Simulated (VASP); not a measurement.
# GW on NiO, part 2 of 9

Wanted: how far GW moves the Kohn-Sham levels of NiO. The cell is of the rock-salt type, one of the forms listed for this formula. The start is a cell from a database of measured crystal structures.

VASP 6.6.1, plane waves and PAW; the level of theory is named at each step.

Still holding for the runs below: The cell holds one magnetic atom, so no antiferromagnetic order fits into it.

So far: Starting point; Ground state.

**2. Ground state (continued)**

Level of this step: LDA, DFT+U (Ni d 4 eV), spin-polarised from a ferromagnetic start (one magnetic atom a cell); plane waves and PAW (Ni_GW, O_GW) (VASP).

Spin down. The electronic bands at the labelled points (eV, zero at the valence-band top; v1 is the highest filled band, c1 the lowest empty one):

```csv
point,v4,v3,v2,v1,c1,c2,c3
Γ,-3.14,-1.46,-1.46,-1.46,0.71,0.71,2.86
0.55 of the way,-3.43,-3.43,-1.29,-1.29,0.95,1.83,7.26
X,-2.86,-2.86,-2.14,-2.14,1.14,1.69,7.28
0.55 of the way,-3.64,-2.31,-2.14,-2.02,1.49,1.96,8.44
W,-4.10,-2.14,-1.98,-1.98,1.56,2.21,9.77
0.55 of the way,-3.67,-2.23,-2.19,-1.85,1.67,2.23,9.29
K,-3.31,-2.42,-2.26,-1.80,1.78,2.25,8.92
0.55 of the way,-3.04,-2.85,-2.00,-1.12,1.24,2.92,6.34
Γ,-3.14,-1.46,-1.46,-1.46,0.71,0.71,2.86
0.45 of the way,-3.38,-2.06,-2.06,-1.99,2.10,2.10,5.29
L,-4.00,-1.93,-1.93,-1.56,3.43,3.43,6.62
0.55 of the way,-3.72,-2.12,-2.05,-1.63,2.31,2.98,8.63
U,-3.31,-2.42,-2.26,-1.80,1.78,2.25,8.92
0.55 of the way,-3.78,-2.21,-2.14,-1.87,1.64,2.23,9.41
W,-4.10,-2.14,-1.98,-1.98,1.56,2.21,9.77
0.55 of the way,-3.78,-2.16,-1.96,-1.65,2.36,2.98,8.59
L,-4.00,-1.93,-1.93,-1.56,3.43,3.43,6.62
0.45 of the way,-3.80,-2.07,-2.00,-1.62,2.53,3.11,8.17
K,-3.31,-2.42,-2.26,-1.80,1.78,2.25,8.92
jump to U,-3.31,-2.42,-2.26,-1.80,1.78,2.25,8.92
0.45 of the way,-3.04,-2.71,-2.18,-2.03,1.53,1.75,7.85
X,-2.86,-2.86,-2.14,-2.14,1.14,1.69,7.28
```

Of the projections kept (Ni, O), the largest for each band there; the rest of the weight can lie on other orbitals:

```csv
point,v4,v3,v2,v1,c1,c2,c3
Γ,Ni 1.00,O 0.93,O 0.93,O 0.93,Ni 1.00,Ni 1.00,Ni 0.57
X,O 0.85,O 0.85,Ni 1.00,Ni 1.00,Ni 1.00,Ni 0.94,Ni 0.94
W,O 0.65,Ni 1.00,Ni 0.80,Ni 0.80,Ni 0.96,Ni 0.91,Ni 0.72
K,O 0.69,Ni 0.78,Ni 1.00,Ni 0.90,Ni 0.94,Ni 0.86,Ni 0.87
Γ,Ni 1.00,O 0.93,O 0.93,O 0.93,Ni 1.00,Ni 1.00,Ni 0.57
L,Ni 0.59,Ni 0.86,Ni 0.86,Ni 0.87,Ni 0.71,Ni 0.71,Ni 0.74
```

The electronic bands as a text plot (rows in eV, shown from -7.4 to 2.9 only):

```
    2.6 |                         +   ++    +++     + +   + +
    2.2 |           ++++++                   + +++++ +     + +
    1.8 |   ++++++++   +++++   +     +        +++  ++       +++++
    1.4 | ++      +++++     +++ +   +            ++            ++
    0.9 |+++++++++             +++ +
    0.5 |+                        +
    0.1 |
   -0.3 |
   -0.8 |
   -1.2 | ****             ******
   -1.6 |*    **        ***      ***    ********    **********
   -2.0 |       ********  *******   **********  ************* ***
   -2.5 | *        *    *****  *              ***  **        **
   -2.9 |       ***          ****                              **
   -3.3 |*******   *    ******  *******       **             **
   -3.7 |    ****   *  *       *    *  **  ***  *  ****   ***
   -4.2 |   *    *** **       *      *   ***     **   *****    **
   -4.6 |           *       **              **       *     *
   -5.0 |    *       ***  **  *               *  ****       * *
   -5.4 |     *** ********            *        *** *         ****
   -5.9 |        *        * **                *
   -6.3 |                  *           *     *      *       *
   -6.7 |                                   *        **    *
   -7.1 |                               ****           ****
         Γ       X    W  K        Γ      L     U  W     L   K|U X
```

The cell has a gap of 0.711 eV on mesh and path and a pressure of -22.4 GPa, which holds the misfit of the given cell and coordinates with this functional, and any error of cutoff, mesh and data sets.

**3. Empty bands, functional LDA, Hubbard Ni: shell: d, U: 4**

The next step needs empty bands that the ground-state run didn't converge, so the Hamiltonian is diagonalised exactly for NBANDS bands, in a single step. LOPTICS writes the k-derivatives of the orbitals (WAVEDER), which give the long-wavelength limit of the screening.

Contents of INCAR:

```
SYSTEM = NiO
PREC = Accurate
ENCUT = 440
ISMEAR = 0
SIGMA = 0.01
LREAL = .FALSE.
GGA = CA
NBANDS = 100
ISPIN = 2
MAGMOM = 1 0
LDAU = .TRUE.
LDAUTYPE = 2
LDAUL = 2 -1
LDAUU = 4 0
LDAUJ = 0 0
LASPH = .TRUE.
LMAXMIX = 4
ALGO = Exact
NELM = 1
LWAVE = .TRUE.
LCHARG = .FALSE.
LOPTICS = .TRUE.
NEDOS = 1000
CSHIFT = 0.1
```

Contents of POSCAR:

```
NiO
1.0
    0.0000000000      2.0859016414      2.0859016414
    2.0859016414      0.0000000000      2.0859016414
    2.0859016414      2.0859016414      0.0000000000
Ni O
1 1
Direct
    0.0000000000      0.0000000000      0.0000000000
    0.5000000000      0.5000000000      0.5000000000
```

Contents of KPOINTS:

```
Automatic mesh
0
Gamma
8 8 8
0 0 0
```

The projector-augmented-wave data sets are Ni_GW and O_GW (LDA family, release 64).

On the command line:

```console
$ mpirun -np 4 vasp_std
```

Log:

```text
[banner, memory and clock lines left out]
running    4 mpi-ranks, on    1 nodes
 distrk:  each k-point on    4 cores,    1 groups
 distr:  one band on    1 cores,    4 groups

 POSCAR found type information on POSCAR NiO
 POSCAR found :  2 types and       2 ions
 LDA part: xc-table for (Slater(with rela. corr.)+CA(PZ))
 , standard interpolation
 found WAVECAR, reading the header
  number of bands has changed, file:    16 present:   100
  trying to continue reading WAVECAR, but it might fail
 POSCAR, INCAR and KPOINTS ok, starting setup
 FFT: planning ... GRIDC
 FFT: planning ... GRID_SOFT
 FFT: planning ... GRID
 reading WAVECAR
 random initialization beyond band           16
 the WAVECAR file was read successfully
 initial charge from wavefunction
 entering main loop
       N       E                     dE             d eps       ncg     rms          rms(c)
DIA:   1    -0.121360287818E+02   -0.12136E+02    0.00000E+00     0   0.000E+00
   1 F= -.12136029E+02 E0= -.12136029E+02  d E =-.131886E-18  mag=     2.0000
 writing wavefunctions
 optical routines
 imaginary and real dielectric function
 recalculating local potential from charge density
 direction            1
 direction            2
 direction            3
```

It took 4.2 s on 4 MPI ranks of Intel Xeon 6975P-C (Granite Rapids), shared host; peak memory 0.62 GiB.

OUTCAR, selected parts (step 3):

```text
The static configuration has the point symmetry O_h .

 Found     29 irreducible k-points:

   k-points           NKPTS =     29   k-points in BZ     NKDIM =     29   number of bands    NBANDS=    100

   NELECT =      16.0000    total number of electrons

 E-fermi :   3.9388

 spin component 1
 k-point     1 :       0.0000    0.0000    0.0000
  band No.  band energies     occupation
    ...
      5      -0.3263      1.00000
      6      -0.3263      1.00000
      7       1.9253      1.00000
      8       1.9254      1.00000
      9       1.9254      1.00000
     10       6.3589      0.00000
     11      21.3164      0.00000
     12      21.3164      0.00000
     13      21.3164      0.00000
     14      22.4433      0.00000
    ...

 k-point     2 :       0.1250    0.0000    0.0000
  band No.  band energies     occupation
    ...
      5      -0.2798      1.00000
      6      -0.2798      1.00000
      7       1.3187      1.00000
      8       2.3266      1.00000
      9       2.3266      1.00000
     10       7.3638      0.00000
     11      18.6659      0.00000
     12      21.2047      0.00000
     13      21.2047      0.00000
     14      24.3185      0.00000
    ...

 k-point     3 :       0.2500    0.0000    0.0000
  band No.  band energies     occupation
    ...
      5      -0.0733      1.00000
      6      -0.0733      1.00000
      7       1.0147      1.00000
      8       3.0695      1.00000
      9       3.0695      1.00000
     10       9.0372      0.00000
     11      16.1888      0.00000
     12      20.1650      0.00000
     13      20.1650      0.00000
     14      24.4466      0.00000
    ...

 k-point     4 :       0.3750    0.0000    0.0000
  band No.  band energies     occupation
    ...
      5       0.1612      1.00000
      6       0.1612      1.00000
      7       1.1633      1.00000
      8       3.6618      1.00000
      9       3.6618      1.00000
     10      10.0730      0.00000
     11      14.8329      0.00000
     12      18.9415      0.00000
     13      18.9415      0.00000
     14      24.2564      0.00000
    ...

  Total       -2.5359024     -2.5359024     -2.5359024     -0.0000000     -0.0000000     -0.0000000
  in kB     -223.8368765   -223.8368765   -223.8368765     -0.0000000     -0.0000000     -0.0000000
  external PRESSURE =    -223.8368765 kB  Pullay stress =       0.0000000 kB

 POSITION                                       TOTAL-FORCE (eV/Angst)
 -----------------------------------------------------------------------------------
      0.00000      0.00000      0.00000        -0.000000      0.000000      0.000000
      2.08590      2.08590      2.08590         0.000000     -0.000000     -0.000000
 -----------------------------------------------------------------------------------
    total drift:                                0.000000     -0.000000      0.000000

  FREE ENERGIE OF THE ION-ELECTRON SYSTEM (eV)
  ---------------------------------------------------
  free  energy   TOTEN  =       -12.1360287818 eV

  energy  without entropy=      -12.1360287818  energy(sigma->0) =      -12.13602878

 plasma frequency squared (from intraband transitions) (eV^2)
  --------------------------------------------------------------------------------------
       0.000       0.000       0.000
       0.000       0.000      -0.000
       0.000      -0.000       0.000

[... 8 parts as in an earlier step ...]

[... 8 further parts left out ...]
```

The gap is read on the k-mesh alone, so it is an upper bound where the band edges lie off the mesh.

This step gave:

| Item | Value |
| --- | --- |
| gap on the k-mesh | 0.7111 eV |
| least direct gap on the k-mesh | 1.681 eV |

WAVECAR now holds 100 bands for 16 electrons. Its independent-particle dielectric tensor has xx, yy, zz = 7.2, 7.2, 7.2 on this mesh, which isn't tested for convergence in mesh or bands and lacks local fields.

[end of part 2 of 9]

[Lines on the potential files, build, host, timing and source positions are cut from VASP's logs without a mark.]

[Logs are printed without paths, hosts, clocks, repeated set-up lines and the standing remarks that a program may print on its own settings, such as how far it seeks lower states.]

[Hosts, paths, dates, database ids (printed as entryN), source tags and the programs' standing remarks are cut or masked in the printed files.]

[Pressures printed for these runs are not shown converged in the cutoff: they can be off by several GPa and have the wrong sign.]

[In band tables of VASP the shares of atoms and orbitals are scaled to a sum of 1 inside the atoms' spheres.]
